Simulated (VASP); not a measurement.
# BaHg (Pm-3m) in VASP: single point with r2SCAN

Aim: the single point of BaHg with r2SCAN.

Program: VASP 6.6.1. These are calculated values, not measurements. Logs are shortened: lines on timing, memory, paths and dates and some standing lists are left out, and cuts for length are marked.

### 1 The cell of the first run

Symmetry: Pm-3m, No. 221, cubic system. The conventional cell has a = 4.163 Å, b = 4.163 Å, c = 4.163 Å, α = 90.00°, β = 90.00°, γ = 90.00°. Around Ba (site symmetry m-3m) lie 8 Hg at 3.60 Å. Hg (site symmetry m-3m) has 8 Ba at 3.60 Å as nearest neighbours.

The cell comes from a database or a generator and needn't be the stable form of this composition.

### 2 Single point, r2SCAN (Zn -> Hg on all its sites, cell and atoms relaxed)

The input, POSCAR:

```
BaHg
1.0
    4.1626080573      0.0000000000      0.0000000000
    0.0000000000      4.1626080573      0.0000000000
    0.0000000000      0.0000000000      4.1626080573
Ba Hg
1 1
Direct
    0.0000000000      0.0000000000      0.0000000000
    0.5000000000      0.5000000000      0.5000000000
```

The input, INCAR.step1:

```
PREC = Accurate
ENCUT = 520
ISMEAR = 0
SIGMA = 0.1
LREAL = False
LASPH = True
NELM = 100
NBANDS = 18
GGA = PE
ALGO = Normal
EDIFF = 1E-4
LWAVE = True
LCHARG = False
```

The input, INCAR.step2:

```
PREC = Accurate
ENCUT = 520
EDIFF = 1E-6
ISMEAR = 0
SIGMA = 0.1
LREAL = False
LASPH = True
NELM = 100
ALGO = Normal
ISIF = 2
LWAVE = False
LCHARG = False
METAGGA = R2SCAN
LMIXTAU = True
NBANDS = 18
ISTART = 1
```

The input, KPOINTS:

```
regular mesh
0
Gamma
  4 4 4
```

Potentials or basis: VASP PAW PBE potentials, release 64 (Ba_sv, Hg).

Run with:

```sh
> cat potpaw_PBE.64/Ba_sv/POTCAR potpaw_PBE.64/Hg/POTCAR > POTCAR
> cp INCAR.step1 INCAR
> mpirun -np 1 vasp_std > vasp.out
> cp INCAR.step2 INCAR
> mpirun -np 1 vasp_std > vasp.out
```

OUTCAR:

```text
PREC = Accurate
   ENCUT = 520
   EDIFF = 1E-6
   ISMEAR = 0
   LREAL = False
   LASPH = True
   NELM = 100
   ISIF = 2
   METAGGA = R2SCAN
   ISTART = 1

 ion  position               nearest neighbor table
   1  0.000  0.000  0.000-   2 3.60   2 3.60   2 3.60   2 3.60   2 3.60   2 3.60   2 3.60   2 3.60

   2  0.500  0.500  0.500-   1 3.60   1 3.60   1 3.60   1 3.60   1 3.60   1 3.60   1 3.60   1 3.60

  LATTYP: Found a simple cubic cell.
 ALAT       =     4.1626080573

  Lattice vectors:

 A1 = (   4.1626080573,   0.0000000000,   0.0000000000)
 A2 = (   0.0000000000,   4.1626080573,   0.0000000000)
 A3 = (   0.0000000000,   0.0000000000,   4.1626080573)

Analysis of symmetry for initial positions (statically):
=====================================================================
 Subroutine PRICEL returns:
 Original cell was already a primitive cell.

 Routine SETGRP: Setting up the symmetry group for a
 simple cubic supercell.

 Subroutine GETGRP returns: Found 48 space group operations
 (whereof 48 operations were pure point group operations)
 out of a pool of 48 trial point group operations.

The static configuration has the point symmetry O_h .

Analysis of symmetry for dynamics (positions and initial velocities):
=====================================================================
 Subroutine PRICEL returns:
 Original cell was already a primitive cell.

 Routine SETGRP: Setting up the symmetry group for a
 simple cubic supercell.

 Subroutine GETGRP returns: Found 48 space group operations
 (whereof 48 operations were pure point group operations)
 out of a pool of 48 trial point group operations.

The dynamic configuration has the point symmetry O_h .

 Subroutine INISYM returns: Found 48 space group operations
 (whereof 48 operations are pure point group operations),
 and found     1 'primitive' translations

----------------------------------------------------------------------------------------

                                     Primitive cell

  volume of cell :      72.1268

  direct lattice vectors                    reciprocal lattice vectors
     4.162608057  0.000000000  0.000000000     0.240234004  0.000000000  0.000000000
     0.000000000  4.162608057  0.000000000     0.000000000  0.240234004  0.000000000
     0.000000000  0.000000000  4.162608057     0.000000000  0.000000000  0.240234004

  length of vectors
     4.162608057  4.162608057  4.162608057     0.240234004  0.240234004  0.240234004

  position of ions in fractional coordinates (direct lattice)
     0.000000000  0.000000000  0.000000000
     0.500000000  0.500000000  0.500000000

  ion indices of the primitive-cell ions
   primitive index   ion index
                 1           1
                 2           2

----------------------------------------------------------------------------------------

 KPOINTS: regular mesh

Automatic generation of k-mesh.
 Grid dimensions read from file:
 generate k-points for:    4    4    4

 Generating k-lattice:

  Cartesian coordinates                     Fractional coordinates (reciprocal lattice)
     0.060058501  0.000000000  0.000000000     0.250000000  0.000000000  0.000000000
     0.000000000  0.060058501  0.000000000     0.000000000  0.250000000  0.000000000
     0.000000000  0.000000000  0.060058501     0.000000000  0.000000000  0.250000000

  Length of vectors
     0.060058501  0.060058501  0.060058501

  Shift w.r.t. Gamma in fractional coordinates (k-lattice)
     0.000000000  0.000000000  0.000000000

 Subroutine IBZKPT returns following result:
 ===========================================

 Found     10 irreducible k-points:

 Following reciprocal coordinates:
            Coordinates               Weight
  0.000000  0.000000  0.000000      1.000000
  0.250000  0.000000  0.000000      6.000000
  0.500000  0.000000  0.000000      3.000000
  0.250000  0.250000  0.000000     12.000000
  0.500000  0.250000  0.000000     12.000000
  0.500000  0.500000  0.000000      3.000000
  0.250000  0.250000  0.250000      8.000000
  0.500000  0.250000  0.250000     12.000000
  0.500000  0.500000  0.250000      6.000000
  0.500000  0.500000  0.500000      1.000000
   k-points           NKPTS =     10   k-points in BZ     NKDIM =     10   number of bands    NBANDS=     18
   number of dos      NEDOS =    301   number of ions     NIONS =      2
   total plane-waves  NPLWV =  32768
   dimension x,y,z NGX =    32 NGY =   32 NGZ =   32
   dimension x,y,z NGXF=    64 NGYF=   64 NGZF=   64
   ions per type =               1   1
   NGX,Y,Z   is equivalent  to a cutoff of  12.78, 12.78, 12.78 a.u.
   NGXF,Y,Z  is equivalent  to a cutoff of  25.56, 25.56, 25.56 a.u.
 SYSTEM =  unknown system
   PREC   = accura    normal or accurate (medium, high low for compatibility)
   ISTART =      1    job   : 0-new  1-cont  2-samecut
   ICHARG =      0    charge: 1-file 2-atom 10-const
   ISPIN  =      1    spin polarized calculation?
   LNONCOLLINEAR =      F non collinear calculations
   LSORBIT =      F    spin-orbit coupling
   LASPH  =      T    aspherical Exc in radial PAW
   ENCUT  =  520.0 eV  38.22 Ry    6.18 a.u.   7.74  7.74  7.74*2*pi/ulx,y,z
   NELM   =    100;   NELMIN=  2; NELMDL=  0     # of ELM steps
   EDIFF  = 0.1E-05   stopping-criterion for ELM
   LREAL  =      F    real-space projection
   EDIFFG = 0.1E-04   stopping-criterion for IOM
   NSW    =      0    number of steps for IOM
   IBRION =     -1    ionic relax: 0-MD 1-quasi-New 2-CG
   NFREE  =      0    steps in history (QN), initial steepest desc. (CG)
   ISIF   =      2    stress and relaxation
   ISYM   =      2    0-nonsym 1-usesym 2-fastsym
   POTIM  = 0.5000    time-step for ionic-motion
   TEBEG  =    0.0;   TEEND  =   0.0 temperature during run
   PSTRESS=    0.0 pullay stress
   NELECT =      22.0000    total number of electrons
   NUPDOWN=      -1.0000    fix difference up-down
   EMIN   =  10.00;   EMAX   =-10.00  energy-range for DOS
   EFERMI =   0.00;   METHOD = LEGACY
   ISMEAR =     0;   SIGMA  =   0.10  broadening in eV -4-tet -1-fermi 0-gaus
   EFERMI_NEDOS =   21; number of points for ismear=-14 and -15
   IALGO  =     38    algorithm
   IMIX   =      4    mixing-type and parameters
     AMIX     =   0.40;   BMIX     =  1.00
     AMIX_MAG =   1.60;   BMIX_MAG =  1.00
  volume/ion in A,a.u.               =      36.06       243.37
  Fermi-wavevector in a.u.,A,eV,Ry     =   1.102005  2.082487 16.523117  1.214415
  Thomas-Fermi vector in A             =   2.238441
   LORBIT       =      0    0 simple, 1 ext, 2 COOP (PROOUT), +10 PAW based schemes
   METAGGA = R2SCAN    functional components
   LHFCALC =     F    Hartree Fock is set to
   AEXX    =    0.0000 exact exchange contribution
   IVDW    =     0    specifies the selected vdW correction
   LEPSILON=     F    determine dielectric tensor
   LRPA    =     F    only Hartree local field effects (RPA)
 non-spin polarized calculation
 Gauss-broadening in eV      SIGMA  =   0.10
  energy-cutoff  :      520.00
  volume of cell :       72.13
 maximum number of plane-waves:      1956
 NGX is ok and might be reduce to    32
   NGX = 15   NGY = 15   NGZ = 15

 number of electron      21.9999997 magnetization

 Free energy of the ion-electron system (eV)
  ---------------------------------------------------
  ext. energy  EPLUGINS =         0.00000000
  ---------------------------------------------------
  free energy    TOTEN  =       -76.92150400 eV

  energy without entropy =      -76.90140100  energy(sigma->0) =      -76.91145250

 E-fermi :   2.7460     XC(G=0):  -9.6300

 val. band max:        2.6976975961   @ k =   0.5000   0.2500   0.2500
 cond. band min:       2.7494804983   @ k =   0.2500   0.0000   0.0000
 fundamental gap:      0.0517829022
 Fermi energy:         2.7460191631

 k-point     1 :       0.0000    0.0000    0.0000
  band No.  band energies     occupation
      1     -26.7606      2.00000
      2     -11.3695      2.00000
      3     -11.3695      2.00000
      4     -11.3695      2.00000
      5      -4.9502      2.00000
      6      -4.9502      2.00000
[... 10 lines left out ...]
     17       7.8255      0.00000
     18       7.8255      0.00000

 k-point     2 :       0.2500    0.0000    0.0000
  band No.  band energies     occupation
      1     -26.7425      2.00000
      2     -11.6638      2.00000
      3     -11.3526      2.00000
      4     -11.3526      2.00000
      5      -4.9251      2.00000
      6      -4.8055      2.00000
[... 10 lines left out ...]
     17       9.8210      0.00000
     18       9.8210      0.00000

 k-point     3 :       0.5000    0.0000    0.0000
  band No.  band energies     occupation
      1     -26.7241      2.00000
      2     -11.9318      2.00000
      3     -11.3357      2.00000
      4     -11.3357      2.00000
      5      -4.8997      2.00000
      6      -4.7106      2.00000
[... 10 lines left out ...]
     17       9.8902      0.00000
     18      10.7394      0.00000

 k-point     4 :       0.2500    0.2500    0.0000
  band No.  band energies     occupation
      1     -26.7251      2.00000
      2     -11.6460      2.00000
      3     -11.5905      2.00000
      4     -11.3279      2.00000
      5      -4.8680      2.00000
      6      -4.7719      2.00000
[... 10 lines left out ...]
     17       8.0608      0.00000
     18      10.5234      0.00000

 k-point     5 :       0.5000    0.2500    0.0000
  band No.  band energies     occupation
      1     -26.7076      2.00000
      2     -11.8643      2.00000
      3     -11.5724      2.00000
      4     -11.3029      2.00000
      5      -4.8523      2.00000
      6      -4.8155      2.00000
[... 10 lines left out ...]
     17       8.8577      0.00000
     18      10.2602      0.00000

 k-point     6 :       0.5000    0.5000    0.0000
  band No.  band energies     occupation
      1     -26.6909      2.00000
      2     -11.7946      2.00000
      3     -11.7946      2.00000
      4     -11.2695      2.00000
      5      -4.9071      2.00000
      6      -4.8580      2.00000
[... 10 lines left out ...]
     17       8.1913      0.00000
     18       9.0476      0.00000

 k-point     7 :       0.2500    0.2500    0.2500
  band No.  band energies     occupation
      1     -26.7081      2.00000
      2     -11.6077      2.00000
      3     -11.5691      2.00000
      4     -11.5691      2.00000
      5      -4.7948      2.00000
      6      -4.7561      2.00000
[... 10 lines left out ...]
     17       9.9396      0.00000
     18       9.9396      0.00000

 k-point     8 :       0.5000    0.2500    0.2500
  band No.  band energies     occupation
      1     -26.6910      2.00000
      2     -11.8183      2.00000
      3     -11.5476      2.00000
      4     -11.5426      2.00000
      5      -4.8497      2.00000
      6      -4.7723      2.00000
[... 10 lines left out ...]
     17       9.2745      0.00000
     18      11.3525      0.00000

 k-point     9 :       0.5000    0.5000    0.2500
  band No.  band energies     occupation
      1     -26.6742      2.00000
      2     -11.7715      2.00000
      3     -11.7715      2.00000
      4     -11.5175      2.00000
      5      -4.8103      2.00000
      6      -4.7746      2.00000
[... 10 lines left out ...]
     17       9.1335      0.00000
     18      10.8890      0.00000

 k-point    10 :       0.5000    0.5000    0.5000
  band No.  band energies     occupation
      1     -26.6575      2.00000
      2     -11.7482      2.00000
      3     -11.7482      2.00000
      4     -11.7482      2.00000
      5      -4.7287      2.00000
      6      -4.7287      2.00000
[... 10 lines left out ...]
     17       9.2603      0.00000
     18       9.2603      0.00000

------------------------ aborting loop because EDIFF is reached ----------------------------------------

  FORCE on cell =-STRESS in cart. coord.  units (eV):
  Direction    XX          YY          ZZ          XY          YZ          ZX
  --------------------------------------------------------------------------------------
  -------------------------------------------------------------------------------------
  Total       -0.0252813     -0.0252813     -0.0252813      0.0000000      0.0000000      0.0000000
  in kB       -0.5615832     -0.5615832     -0.5615832      0.0000000      0.0000000      0.0000000
  external PRESSURE =      -0.5615832 kB  Pullay stress =       0.0000000 kB

 VOLUME and BASIS-vectors are now :
 -----------------------------------------------------------------------------
  energy-cutoff  :      520.00
  volume of cell :       72.13
      direct lattice vectors                 reciprocal lattice vectors
     4.162608057  0.000000000  0.000000000     0.240234004  0.000000000  0.000000000
     0.000000000  4.162608057  0.000000000     0.000000000  0.240234004  0.000000000
     0.000000000  0.000000000  4.162608057     0.000000000  0.000000000  0.240234004

 POSITION                                       TOTAL-FORCE (eV/Angst)
 -----------------------------------------------------------------------------------
      0.00000      0.00000      0.00000         0.000000      0.000000      0.000000
      2.08130      2.08130      2.08130         0.000000      0.000000      0.000000
 -----------------------------------------------------------------------------------
    total drift:                                0.000000      0.000000     -0.000000

  FREE ENERGIE OF THE ION-ELECTRON SYSTEM (eV)
  ---------------------------------------------------
  free  energy   TOTEN  =       -76.9215040004 eV

  energy  without entropy=      -76.9014009987  energy(sigma->0) =      -76.91145250
```

Run time: 46 s. Hardware: 1 thread of AMD EPYC 7R43 (Zen 3), shared host; peak memory 0.15 GiB.

Results:

| Property | Result |
| --- | --- |
| Free energy | -76.9215 eV |
| Pressure | -0.1 GPa |
| Band gap on the k mesh | none (metal or under the smearing width) |

Caveat: the k mesh is coarse (spacing up to 0.38 Å⁻¹), so the values aren't converged; the PAW data sets were made with another functional, which shifts forces and pressure a little. The run has no spin-orbit coupling, so splittings on Ba, Hg are missing.
